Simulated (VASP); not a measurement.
# CuSi11HN16 (a cell with a defect) in VASP: a series of runs, part 2 of 2

VASP 6.6.1. The steps go on from the part before.

## 3. Single point, r2SCANh

POSCAR reads:

```
CuSi11HN16
1.0
    7.6633883346      0.0000000000      0.0000000000
   -3.8316941673      6.6366889768      0.0000000000
    0.0000000000      0.0000000000      5.8522779955
Si N Cu H
11 16 1 1
Direct
    0.2310993400      0.8249884700      0.3750000000
    0.4061108600      0.2310993400      0.1250000000
    0.8249884700      0.5938891400      0.1250000000
    0.1750115300      0.4061108600      0.3750000000
    0.5938891400      0.7689006600      0.3750000000
    0.7689006600      0.1750115300      0.1250000000
    0.2310993400      0.8249884700      0.8750000000
    0.8249884700      0.5938891400      0.6250000000
    0.1750115300      0.4061108600      0.8750000000
    0.5938891400      0.7689006600      0.8750000000
    0.7689006600      0.1750115300      0.6250000000
    0.3333333300      0.6666666700      0.3750000000
    0.6666666700      0.3333333300      0.1250000000
    0.9691753800      0.6699950300      0.3750000000
    0.2991803500      0.9691753800      0.1250000000
    0.6699950300      0.7008196500      0.1250000000
    0.3300049700      0.2991803500      0.3750000000
    0.0308246200      0.3300049700      0.1250000000
    0.7008196500      0.0308246200      0.3750000000
    0.3333333300      0.6666666700      0.8750000000
    0.6666666700      0.3333333300      0.6250000000
    0.9691753800      0.6699950300      0.8750000000
    0.2991803500      0.9691753800      0.6250000000
    0.6699950300      0.7008196500      0.6250000000
    0.3300049700      0.2991803500      0.8750000000
    0.0308246200      0.3300049700      0.6250000000
    0.7008196500      0.0308246200      0.8750000000
    0.4061108600      0.2310993400      0.6250000000
    0.8218740000      0.3942480000      0.6250000000
```

INCAR.step1 reads:

```
  PREC = Accurate
  ENCUT = 580
  EDIFF = 1E-5
  ISMEAR = -1
  SIGMA = 0.01
  LREAL = F
  LASPH = T
  NELM = 120
  ALGO = Normal
  ISIF = 2
  LWAVE = T
  GGA = PE
  NELECT = 138.0
  NBANDS = 88
  GGA_COMPAT = F
```

INCAR.step2 reads:

```
  PREC = Accurate
  ENCUT = 580
  EDIFF = 1E-6
  ISMEAR = -1
  SIGMA = 0.01
  LREAL = F
  LASPH = T
  NELM = 120
  ALGO = Normal
  ISIF = 2
  LWAVE = F
  LCHARG = T
  METAGGA = R2SCAN
  LHFCALC = T
  AEXX = 0.1
  LMIXTAU = T
  PRECFOCK = Fast
  LELF = T
  LVHAR = T
  ISTART = 1
  NELECT = 138.0
  NBANDS = 88
  GGA_COMPAT = F
```

KPOINTS reads:

```
Automatic mesh
0
Gamma
  1 1 1
  0.25 0.25 0.25
```

Potentials or basis: VASP PAW PBE potentials, release 64 (Si, N, Cu, H).

Started as:

```bash
$ cat potpaw_PBE.64/Si/POTCAR potpaw_PBE.64/N/POTCAR potpaw_PBE.64/Cu/POTCAR potpaw_PBE.64/H/POTCAR > POTCAR
$ cp INCAR.step1 INCAR
$ mpirun -np 1 vasp_std > vasp.out
$ cp INCAR.step2 INCAR
$ mpirun -np 1 vasp_std > vasp.out
```

OUTCAR:

```text
PREC = Accurate
   ENCUT = 580
   EDIFF = 1E-6
   ISMEAR = -1
   LREAL = F
   LASPH = T
   NELM = 120
   ISIF = 2
   METAGGA = R2SCAN
   LHFCALC = T
   AEXX = 0.1
   PRECFOCK = Fast
   ISTART = 1
   NELECT = 138.0

 ion  position               nearest neighbor table
   1  0.231  0.825  0.375-  12 1.74  14 1.75  15 1.75  23 1.75   7 2.93   7 2.93   4 3.02   5 3.02
                             8 3.07   3 3.07   2 3.07
   2  0.406  0.231  0.125-  13 1.74  15 1.75  17 1.75  25 1.75  28 2.93  28 2.93   3 3.02   6 3.02
                             4 3.07   9 3.07   7 3.07   1 3.07
   3  0.825  0.594  0.125-  13 1.74  16 1.75  14 1.75  22 1.75   8 2.93   8 2.93   6 3.02   2 3.02
                            10 3.07   5 3.07   7 3.07   1 3.07
   4  0.175  0.406  0.375-  12 1.74  17 1.75  18 1.75  26 1.75   9 2.93   9 2.93   1 3.02   5 3.02
                             2 3.07  11 3.07   6 3.07
   5  0.594  0.769  0.375-  12 1.74  19 1.75  16 1.75  24 1.75  10 2.93  10 2.93   4 3.02   1 3.02
                             3 3.07   8 3.07  11 3.07   6 3.07
   6  0.769  0.175  0.125-  13 1.74  18 1.75  19 1.75  27 1.75  11 2.93  11 2.93   3 3.02   2 3.02
                             4 3.07   9 3.07   5 3.07  10 3.07
[... 265 lines left out ...]
      3     -12.8681      2.00000
      4     -12.5382      2.00000
      5     -12.2060      2.00000
      6     -11.8866      2.00000
[... 241 lines left out ...]
     80      13.3548      0.00000
     81      13.4861      0.00000
 [bands above 81 left out]

------------------------ aborting loop because EDIFF is reached ----------------------------------------

  FORCE on cell =-STRESS in cart. coord.  units (eV):
  Direction    XX          YY          ZZ          XY          YZ          ZX
  --------------------------------------------------------------------------------------
  -------------------------------------------------------------------------------------
  Total       24.9008329     33.2003404     18.9455286     -3.9730512      0.0000000      0.0000000
  in kB      134.0377751    178.7128875    101.9811870    -21.3863908      0.0000000      0.0000000
  external PRESSURE =     138.2439499 kB  Pullay stress =       0.0000000 kB

 VOLUME and BASIS-vectors are now :
 -----------------------------------------------------------------------------
  energy-cutoff  :      580.00
  volume of cell :      297.64
      direct lattice vectors                 reciprocal lattice vectors
     7.663388335  0.000000000  0.000000000     0.130490581  0.075338772  0.000000000
    -3.831694167  6.636688977  0.000000000     0.000000000  0.150677545  0.000000000
     0.000000000  0.000000000  5.852277995     0.000000000  0.000000000  0.170873633

 POSITION                                       TOTAL-FORCE (eV/Angst)
 -----------------------------------------------------------------------------------
     -1.39010      5.47519      2.19460         0.232229      1.976878      2.287575
      2.22668      1.53373      0.73153        -3.534073      1.213041      0.000000
      4.04661      3.94146      0.73153        -0.130321     -0.533032      0.000000
     -0.21491      2.69523      2.19460         3.732944     -1.136804     -0.668531
      1.60501      5.10295      2.19460        -0.678158     -0.952285      0.123518
      5.22179      1.16150      0.73153        -0.014723      0.973197      0.000000
[... 21 lines left out ...]
      2.22668      1.53373      3.65767        -0.545938      0.184034      0.000000
      4.78770      2.61650      3.65767         2.439752      1.352855      0.000000
 -----------------------------------------------------------------------------------
    total drift:                               -0.002174     -0.005381     -0.000000

  FREE ENERGIE OF THE ION-ELECTRON SYSTEM (eV)
  ---------------------------------------------------
  free  energy   TOTEN  =      -284.4037128547 eV

  energy  without entropy=     -284.4037128547  energy(sigma->0) =     -284.40371285
```

Run time: 45 min. Hardware: 1 thread of Intel Xeon 6975P-C (Granite Rapids), shared host; peak memory 0.6 GiB.

Results:

```yaml
Free_energy: -284.4037 eV
Largest_force: 7.289 eV/Å
```

Forces in eV/Å, atoms in the order of the input:
```
Si   0.232  1.977  2.288
Si  -3.534  1.213  0.000
Si  -0.130 -0.533  0.000
Si   3.733 -1.137 -0.669
Si  -0.678 -0.952  0.124
Si  -0.015  0.973  0.000
Si   0.232  1.977 -2.288
Si  -1.937  2.870  0.000
Si   3.733 -1.137  0.669
Si  -0.678 -0.952 -0.124
Si   0.467 -3.270  0.000
N    0.008  0.124 -0.277
N    1.034  0.088  0.000
N   -0.699 -0.525 -0.569
N    0.448 -1.280  0.000
N    0.309  0.649  0.000
N   -3.271  1.994 -5.444
N   -1.856 -0.160  0.000
N    0.231 -0.048 -0.043
N    0.008  0.124  0.277
N    4.050  1.729  0.000
N   -0.699 -0.525  0.569
N    0.821 -7.243  0.000
N    0.223  0.732  0.000
N   -3.271  1.994  5.444
N   -0.883 -0.167  0.000
N    0.231 -0.048  0.043
Cu  -0.546  0.184  0.000
H    2.440  1.353  0.000
```

Levels at points of the mesh, in eV from the Fermi level:
| k point | band 65 | band 66 | band 67 | band 68 | band 69 | band 70 | band 71 | band 72 | band 73 | band 74 |
| --- | --- | --- | --- | --- | --- | --- | --- | --- | --- | --- |
| (0.25, 0.25, 0.25) | -1.92 | -1.38 | -1.03 | -0.61 | -0.32 | 2.81 | 2.96 | 3.13 | 3.32 | 3.60 |

Caveat: the k points lie up to 1.07 Å⁻¹ apart; the cell carries a net charge on a neutralising background, which shifts energy and pressure; the cell is charged against a uniform background, so pressure and absolute levels hang on convention; the PAW data sets were made with another functional, which shifts forces and pressure a little.

## 4. Single point, r2SCANh

POSCAR is that of step 3.

INCAR.step1 reads:

```
PREC = Accurate ; ENCUT = 580
EDIFF = 1E-5 ; ISMEAR = -1
SIGMA = 0.01 ; LREAL = False
LASPH = True ; NELM = 120
ALGO = Normal ; ISIF = 2
LWAVE = True ; LCHARG = False
GGA = PE ; NBANDS = 88
GGA_COMPAT = False
```

INCAR.step2 reads:

```
PREC = Accurate ; ENCUT = 580
EDIFF = 1E-6 ; ISMEAR = -1
SIGMA = 0.01 ; LREAL = False
LASPH = True ; NELM = 120
ALGO = Normal ; ISIF = 2
LWAVE = False ; LCHARG = False
METAGGA = R2SCAN ; LHFCALC = True
AEXX = 0.1 ; LMIXTAU = True
PRECFOCK = Fast ; ISTART = 1
NBANDS = 88 ; GGA_COMPAT = False
```

KPOINTS is that of step 3.

Started as:

```bash
$ cat potpaw_PBE.64/Si/POTCAR potpaw_PBE.64/N/POTCAR potpaw_PBE.64/Cu/POTCAR potpaw_PBE.64/H/POTCAR > POTCAR
$ cp INCAR.step1 INCAR
$ mpirun -np 1 vasp_std > vasp.out
$ cp INCAR.step2 INCAR
$ mpirun -np 1 vasp_std > vasp.out
```

It took 57 min on 1 thread of Intel Xeon 6975P-C (Granite Rapids), shared host; peak memory 0.6 GiB.

The run converged. Its results:

| Property | Result |
| --- | --- |
| Free energy | -299.5047 eV |
| Pressure | 0.7 GPa |
| Largest force | 5.975 eV/Å |
| Band gap on the k mesh | 0.69 eV |

Forces in eV/Å, atoms in the order of the input:
```
Si  -0.094  0.633 -0.030
Si  -1.070  0.154  0.000
Si  -0.219 -0.195  0.000
Si   0.954 -0.589 -0.566
Si  -0.020 -0.155  0.061
Si   0.129  0.298  0.000
Si  -0.094  0.633  0.030
Si  -2.507  4.476  0.000
Si   0.954 -0.589  0.566
Si  -0.020 -0.155 -0.061
Si   1.418 -4.768  0.000
N   -0.091  0.139  0.026
N    0.313  0.103  0.000
N   -0.233 -0.423  0.074
N    0.095 -0.434  0.000
N    0.014  0.161  0.000
N   -1.692  0.940 -4.172
N   -0.791  0.050  0.000
N   -0.063  0.248  0.171
N   -0.091  0.139 -0.026
N    5.492  2.353  0.000
N   -0.233 -0.423 -0.074
N    0.480 -3.129  0.000
N    0.172  0.085  0.000
N   -1.692  0.940  4.172
N   -0.562 -0.028  0.000
N   -0.063  0.248 -0.171
Cu  -2.245 -1.272  0.000
H    1.763  0.559  0.000
```

Stress tensor (GPa, compression positive):
```
 2.14 -0.53  0.00
-0.53  1.91  0.00
 0.00  0.00 -1.82
```

Levels at points of the mesh, in eV from the valence-band top:
| k point | band 65 | band 66 | band 67 | band 68 | band 69 | band 70 | band 71 | band 72 |
| --- | --- | --- | --- | --- | --- | --- | --- | --- |
| (0.25, 0.25, 0.25) | -0.97 | -0.49 | -0.38 | -0.02 | 0.89 | 5.95 | 6.03 | 6.33 |

Caveat: the k points lie up to 1.07 Å⁻¹ apart; the PAW data sets were made with another functional, which shifts forces and pressure a little.
